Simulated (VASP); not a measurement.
# CsNdO3 (Pm-3m) in VASP: reference runs

How does CsNdO3 come out in PBE? The cell is run as given and disturbed.

Everything below comes from runs of VASP 6.6.1. Logs are shortened: lines on timing, memory, paths and dates and some standing lists are left out, and cuts for length are marked.

## (1) Starting point

The structure is cubic, space group Pm-3m (No. 221). Conventional cell: a = 4.718 Å, b = 4.718 Å, c = 4.718 Å, α = 90.00°, β = 90.00°, γ = 90.00°. Nd (site symmetry m-3m) is surrounded by 6 O at 2.36 Å. Around Cs (site symmetry m-3m) lie 12 O at 3.34 Å. O (site symmetry 4/mmm) has 2 Nd at 2.36 Å as nearest neighbours.

The cell comes from a database or a generator and needn't be the stable form of this composition.

## (2) Single point, PBE, collinear spin, ferromagnetic start (atoms moved at random, drawn with an rms of 0.05 Å)

INCAR reads:

```
  PREC = Accurate
  ENCUT = 520
  EDIFF = 1E-7
  ISMEAR = -1
  SIGMA = 0.05
  LREAL = False
  LASPH = True
  NELM = 120
  ALGO = Normal
  ISIF = 2
  LWAVE = False
  LCHARG = False
  ISPIN = 2
  MAGMOM = 3 0 0 0 0
  LORBIT = 11
  LMAXMIX = 6
  GGA = PE
  NBANDS = 32
```

KPOINTS reads:

```
regular mesh
0
Gamma
  6 6 6
```

POSCAR reads:

```
CsNdO3
1.0
    4.7175740000      0.0000000000      0.0000000000
    0.0000000000      4.7175740000      0.0000000000
    0.0000000000      0.0000000000      4.7175740000
Nd Cs O
1 1 3
Direct
    0.5046270000      0.4999100000      0.4994810000
    0.0001530000      0.0000280000      0.0014670000
    0.0055690000      0.5073410000      0.5091540000
    0.4918180000      0.0078640000      0.5067690000
    0.4933080000      0.4977450000     -0.0273580000
```

Potentials or basis: VASP PAW PBE potentials, release 64 (Nd, Cs_sv, O).

The run is started by

```
$ cat potpaw_PBE.64/Nd/POTCAR potpaw_PBE.64/Cs_sv/POTCAR potpaw_PBE.64/O/POTCAR > POTCAR
$ mpirun -np 1 vasp_std > vasp.out
```

OUTCAR:

```text
PREC = Accurate
   ENCUT = 520
   EDIFF = 1E-7
   ISMEAR = -1
   LREAL = False
   LASPH = True
   NELM = 120
   ISIF = 2
   ISPIN = 2
   LORBIT = 11
   GGA = PE

 ion  position               nearest neighbor table
   1  0.505  0.500  0.499-   5 2.23   4 2.32   3 2.36   3 2.36   4 2.40   5 2.49
   2  0.000  0.000  0.001-
   3  0.006  0.507  0.509-   1 2.36   1 2.36
   4  0.492  0.008  0.507-   1 2.32   1 2.40
   5  0.493  0.498  0.973-   1 2.23   1 2.49

  LATTYP: Found a simple cubic cell.
 ALAT       =     4.7175740000

  Lattice vectors:

 A1 = (   4.7175740000,   0.0000000000,   0.0000000000)
 A2 = (   0.0000000000,   4.7175740000,   0.0000000000)
 A3 = (   0.0000000000,   0.0000000000,   4.7175740000)

Analysis of symmetry for initial positions (statically):
=====================================================================
 Subroutine PRICEL returns:
 Original cell was already a primitive cell.

 Routine SETGRP: Setting up the symmetry group for a
 simple cubic supercell.

 Subroutine GETGRP returns: Found  1 space group operations
 (whereof  1 operations were pure point group operations)
 out of a pool of 48 trial point group operations.

The static configuration has the point symmetry C_1 .

Analysis of symmetry for dynamics (positions and initial velocities):
=====================================================================
 Subroutine PRICEL returns:
 Original cell was already a primitive cell.

 Routine SETGRP: Setting up the symmetry group for a
 simple cubic supercell.

 Subroutine GETGRP returns: Found  1 space group operations
 (whereof  1 operations were pure point group operations)
 out of a pool of 48 trial point group operations.

The dynamic configuration has the point symmetry C_1 .

Analysis of structural, dynamic, and magnetic symmetry:
=====================================================================
 Subroutine PRICEL returns:
 Original cell was already a primitive cell.

 Routine SETGRP: Setting up the symmetry group for a
 simple cubic supercell.

 Subroutine GETGRP returns: Found  1 space group operations
 (whereof  1 operations were pure point group operations)
 out of a pool of 48 trial point group operations.

The overall configuration has the point symmetry C_1 .

 Subroutine INISYM returns: Found  1 space group operations
 (whereof  1 operations are pure point group operations),
 and found     1 'primitive' translations

----------------------------------------------------------------------------------------

                                     Primitive cell

  volume of cell :     104.9920

  direct lattice vectors                    reciprocal lattice vectors
     4.717574000  0.000000000  0.000000000     0.211973357  0.000000000  0.000000000
     0.000000000  4.717574000  0.000000000     0.000000000  0.211973357  0.000000000
     0.000000000  0.000000000  4.717574000     0.000000000  0.000000000  0.211973357

  length of vectors
     4.717574000  4.717574000  4.717574000     0.211973357  0.211973357  0.211973357

  position of ions in fractional coordinates (direct lattice)
     0.504627000  0.499910000  0.499481000
     0.000153000  0.000028000  0.001467000
     0.005569000  0.507341000  0.509154000
     0.491818000  0.007864000  0.506769000
     0.493308000  0.497745000  0.972642000

  ion indices of the primitive-cell ions
   primitive index   ion index
                 1           1
                 2           2
                 3           3
                 4           4
                 5           5

----------------------------------------------------------------------------------------

 KPOINTS: regular mesh

Automatic generation of k-mesh.
 Grid dimensions read from file:
 generate k-points for:    6    6    6

 Generating k-lattice:

  Cartesian coordinates                     Fractional coordinates (reciprocal lattice)
     0.035328893  0.000000000  0.000000000     0.166666667  0.000000000  0.000000000
     0.000000000  0.035328893  0.000000000     0.000000000  0.166666667  0.000000000
     0.000000000  0.000000000  0.035328893     0.000000000  0.000000000  0.166666667

  Length of vectors
     0.035328893  0.035328893  0.035328893

  Shift w.r.t. Gamma in fractional coordinates (k-lattice)
     0.000000000  0.000000000  0.000000000

 Subroutine IBZKPT returns following result:
 ===========================================

 Found    112 irreducible k-points:

 Following reciprocal coordinates:
            Coordinates               Weight
  0.000000  0.000000  0.000000      1.000000
  0.166667  0.000000  0.000000      2.000000
  0.000000  0.166667  0.000000      2.000000
  0.000000  0.000000  0.166667      2.000000
  0.333333  0.000000  0.000000      2.000000
  0.000000  0.333333  0.000000      2.000000
[... 16 lines left out ...]
  0.000000 -0.333333  0.166667      2.000000
 -0.166667  0.000000  0.333333      2.000000
 [... further k-points ...]
   k-points           NKPTS =    112   k-points in BZ     NKDIM =    112   number of bands    NBANDS=     32
   number of dos      NEDOS =    301   number of ions     NIONS =      5
   total plane-waves  NPLWV =  46656
   dimension x,y,z NGX =    36 NGY =   36 NGZ =   36
   dimension x,y,z NGXF=    72 NGYF=   72 NGZF=   72
   ions per type =               1   1   3
   NGX,Y,Z   is equivalent  to a cutoff of  12.69, 12.69, 12.69 a.u.
   NGXF,Y,Z  is equivalent  to a cutoff of  25.37, 25.37, 25.37 a.u.
 SYSTEM =  unknown system
   PREC   = accura    normal or accurate (medium, high low for compatibility)
   ISTART =      0    job   : 0-new  1-cont  2-samecut
   ICHARG =      2    charge: 1-file 2-atom 10-const
   ISPIN  =      2    spin polarized calculation?
   LNONCOLLINEAR =      F non collinear calculations
   LSORBIT =      F    spin-orbit coupling
   LASPH  =      T    aspherical Exc in radial PAW
   ENCUT  =  520.0 eV  38.22 Ry    6.18 a.u.   8.77  8.77  8.77*2*pi/ulx,y,z
   NELM   =    120;   NELMIN=  2; NELMDL= -5     # of ELM steps
   EDIFF  = 0.1E-06   stopping-criterion for ELM
   LREAL  =      F    real-space projection
   EDIFFG = 0.1E-05   stopping-criterion for IOM
   NSW    =      0    number of steps for IOM
   IBRION =     -1    ionic relax: 0-MD 1-quasi-New 2-CG
   NFREE  =      0    steps in history (QN), initial steepest desc. (CG)
   ISIF   =      2    stress and relaxation
   ISYM   =      2    0-nonsym 1-usesym 2-fastsym
   POTIM  = 0.5000    time-step for ionic-motion
   TEBEG  =    0.0;   TEEND  =   0.0 temperature during run
   PSTRESS=    0.0 pullay stress
   NELECT =      41.0000    total number of electrons
   NUPDOWN=      -1.0000    fix difference up-down
   EMIN   =  10.00;   EMAX   =-10.00  energy-range for DOS
   EFERMI =   0.00;   METHOD = LEGACY
   ISMEAR =    -1;   SIGMA  =   0.05  broadening in eV -4-tet -1-fermi 0-gaus
   EFERMI_NEDOS =   21; number of points for ismear=-14 and -15
   IALGO  =     38    algorithm
   IMIX   =      4    mixing-type and parameters
     AMIX     =   0.40;   BMIX     =  1.00
     AMIX_MAG =   1.60;   BMIX_MAG =  1.00
  volume/ion in A,a.u.               =      21.00       141.70
  Fermi-wavevector in a.u.,A,eV,Ry     =   1.196605  2.261255 19.481678  1.431863
  Thomas-Fermi vector in A             =   2.332541
   LORBIT       =     11    0 simple, 1 ext, 2 COOP (PROOUT), +10 PAW based schemes
   GGA     = PE    functional components
   LHFCALC =     F    Hartree Fock is set to
   AEXX    =    0.0000 exact exchange contribution
   IVDW    =     0    specifies the selected vdW correction
   LEPSILON=     F    determine dielectric tensor
   LRPA    =     F    only Hartree local field effects (RPA)
 spin polarized calculation
  energy-cutoff  :      520.00
  volume of cell :      104.99
 maximum number of plane-waves:      2872
   NGX = 17   NGY = 17   NGZ = 17

 number of electron      40.9999991 magnetization       0.2046442

 number of electron      40.9999994 magnetization      -0.9999946

 Free energy of the ion-electron system (eV)
  ---------------------------------------------------
  ext. energy  EPLUGINS =         0.00000000
  ---------------------------------------------------
  free energy    TOTEN  =       -32.53000582 eV

  energy without entropy =      -32.51326650  energy(sigma->0) =      -32.52163616

 E-fermi :   0.5662     XC(G=0):  -9.2382

 val. band max:        0.5620533558   @ k =   0.5000   0.1667   0.5000
 cond. band min:       0.5662325803   @ k =   0.5000   0.5000   0.1667
 fundamental gap:      0.0041792245
 Fermi energy:         0.5661731202

 spin component 1

 k-point     1 :       0.0000    0.0000    0.0000
  band No.  band energies     occupation
      1     -34.2421      1.00000
      2     -18.6881      1.00000
      3     -16.1854      1.00000
      4     -15.7550      1.00000
      5     -15.6225      1.00000
      6     -15.4967      1.00000
[... 829 lines left out ...]
     31       7.4876      0.00000
     32       7.7945      0.00000

 [... further k-points ...]

 spin component 2

 k-point     1 :       0.0000    0.0000    0.0000
  band No.  band energies     occupation
      1     -35.3784      1.00000
      2     -18.6806      1.00000
      3     -16.6282      1.00000
      4     -16.4390      1.00000
      5     -16.4187      1.00000
      6     -14.7328      1.00000
[... 829 lines left out ...]
     31       7.5314      0.00000
     32       7.8433      0.00000

 [... further k-points ...]
[... 5 lines left out ...]
  --------------------------------------------------------------------------------------
  -------------------------------------------------------------------------------------
  Total       -5.8843714     -5.8426313     -5.5296199     -0.0169305      0.0222285      0.0621334
  in kB      -89.7954836    -89.1585305    -84.3819777     -0.2583598      0.3392073      0.9481553
  external PRESSURE =     -87.7786639 kB  Pullay stress =       0.0000000 kB

 VOLUME and BASIS-vectors are now :
 -----------------------------------------------------------------------------
  energy-cutoff  :      520.00
  volume of cell :      104.99
      direct lattice vectors                 reciprocal lattice vectors
     4.717574000  0.000000000  0.000000000     0.211973357  0.000000000  0.000000000
     0.000000000  4.717574000  0.000000000     0.000000000  0.211973357  0.000000000
     0.000000000  0.000000000  4.717574000     0.000000000  0.000000000  0.211973357

 POSITION                                       TOTAL-FORCE (eV/Angst)
 -----------------------------------------------------------------------------------
      2.38062      2.35836      2.35634        -0.238316     -0.083862      0.525993
      0.00072      0.00013      0.00692         0.029113      0.011279     -0.043959
      0.02627      2.39342      2.40197        -0.088361     -0.057267     -0.213354
      2.32019      0.03710      2.39072         0.156575      0.076990     -0.187486
      2.32722      2.34815      4.58851         0.140990      0.052860     -0.081194
 -----------------------------------------------------------------------------------
    total drift:                                0.000132     -0.000035     -0.000013

  FREE ENERGIE OF THE ION-ELECTRON SYSTEM (eV)
  ---------------------------------------------------
  free  energy   TOTEN  =       -32.5300058208 eV

  energy  without entropy=      -32.5132665004  energy(sigma->0) =      -32.52163616

 total charge

# of ion       s       p       d       f       tot
--------------------------------------------------
    1        1.971   5.338   0.533   2.939  10.781
    2        1.835   4.714   0.034   0.000   6.583
    3        1.580   3.282   0.000   0.000   4.862
    4        1.580   3.283   0.000   0.000   4.862
    5        1.581   3.288   0.000   0.000   4.868
--------------------------------------------------
tot          8.546  19.905   0.567   2.939  31.957

 magnetization (x)

# of ion       s       p       d       f       tot
--------------------------------------------------
    1        0.011   0.106  -0.044  -2.387  -2.314
    2       -0.000   0.003  -0.002   0.000   0.001
    3        0.007   0.418   0.000   0.000   0.425
    4        0.007   0.417   0.000   0.000   0.424
    5        0.007   0.407   0.000   0.000   0.414
--------------------------------------------------
tot          0.032   1.351  -0.046  -2.387  -1.051
```

Run time: 16 min. Hardware: 1 thread of Intel Xeon 6975P-C (Granite Rapids), shared host; peak memory 0.7 GiB.

What came out:

```
Free energy                                           : -32.5300 eV
Pressure                                              : -8.8 GPa
Largest force                                         : 0.584 eV/Å
Band gap on the k mesh                                : none (metal or under the smearing width)
Net moment                                            : -1.00 μB per cell
Site moments                                          : Nd -2.31; Cs +0.00; O +0.42, +0.41 μB
Valence electrons inside the program's atomic spheres : Nd 10.78; Cs 6.58; O 4.86, 4.87
```

Forces in eV/Å, atoms in the order of the input:
```
Nd  -0.238 -0.084  0.526
Cs   0.029  0.011 -0.044
O   -0.088 -0.057 -0.213
O    0.157  0.077 -0.187
O    0.141  0.053 -0.081
```

Stress tensor (GPa, compression positive):
```
-8.98 -0.03  0.09
-0.03 -8.92  0.03
 0.09  0.03 -8.44
```

Caveat: the magnetic or orbital state may not be the lowest; spin-orbit coupling is left out, which moves the levels of the heavy elements; without U or exact exchange the f levels are misplaced, which can shift volumes. The state reached can hang on the start; a lower one may exist.

(Part 1 of 2 ends here.)
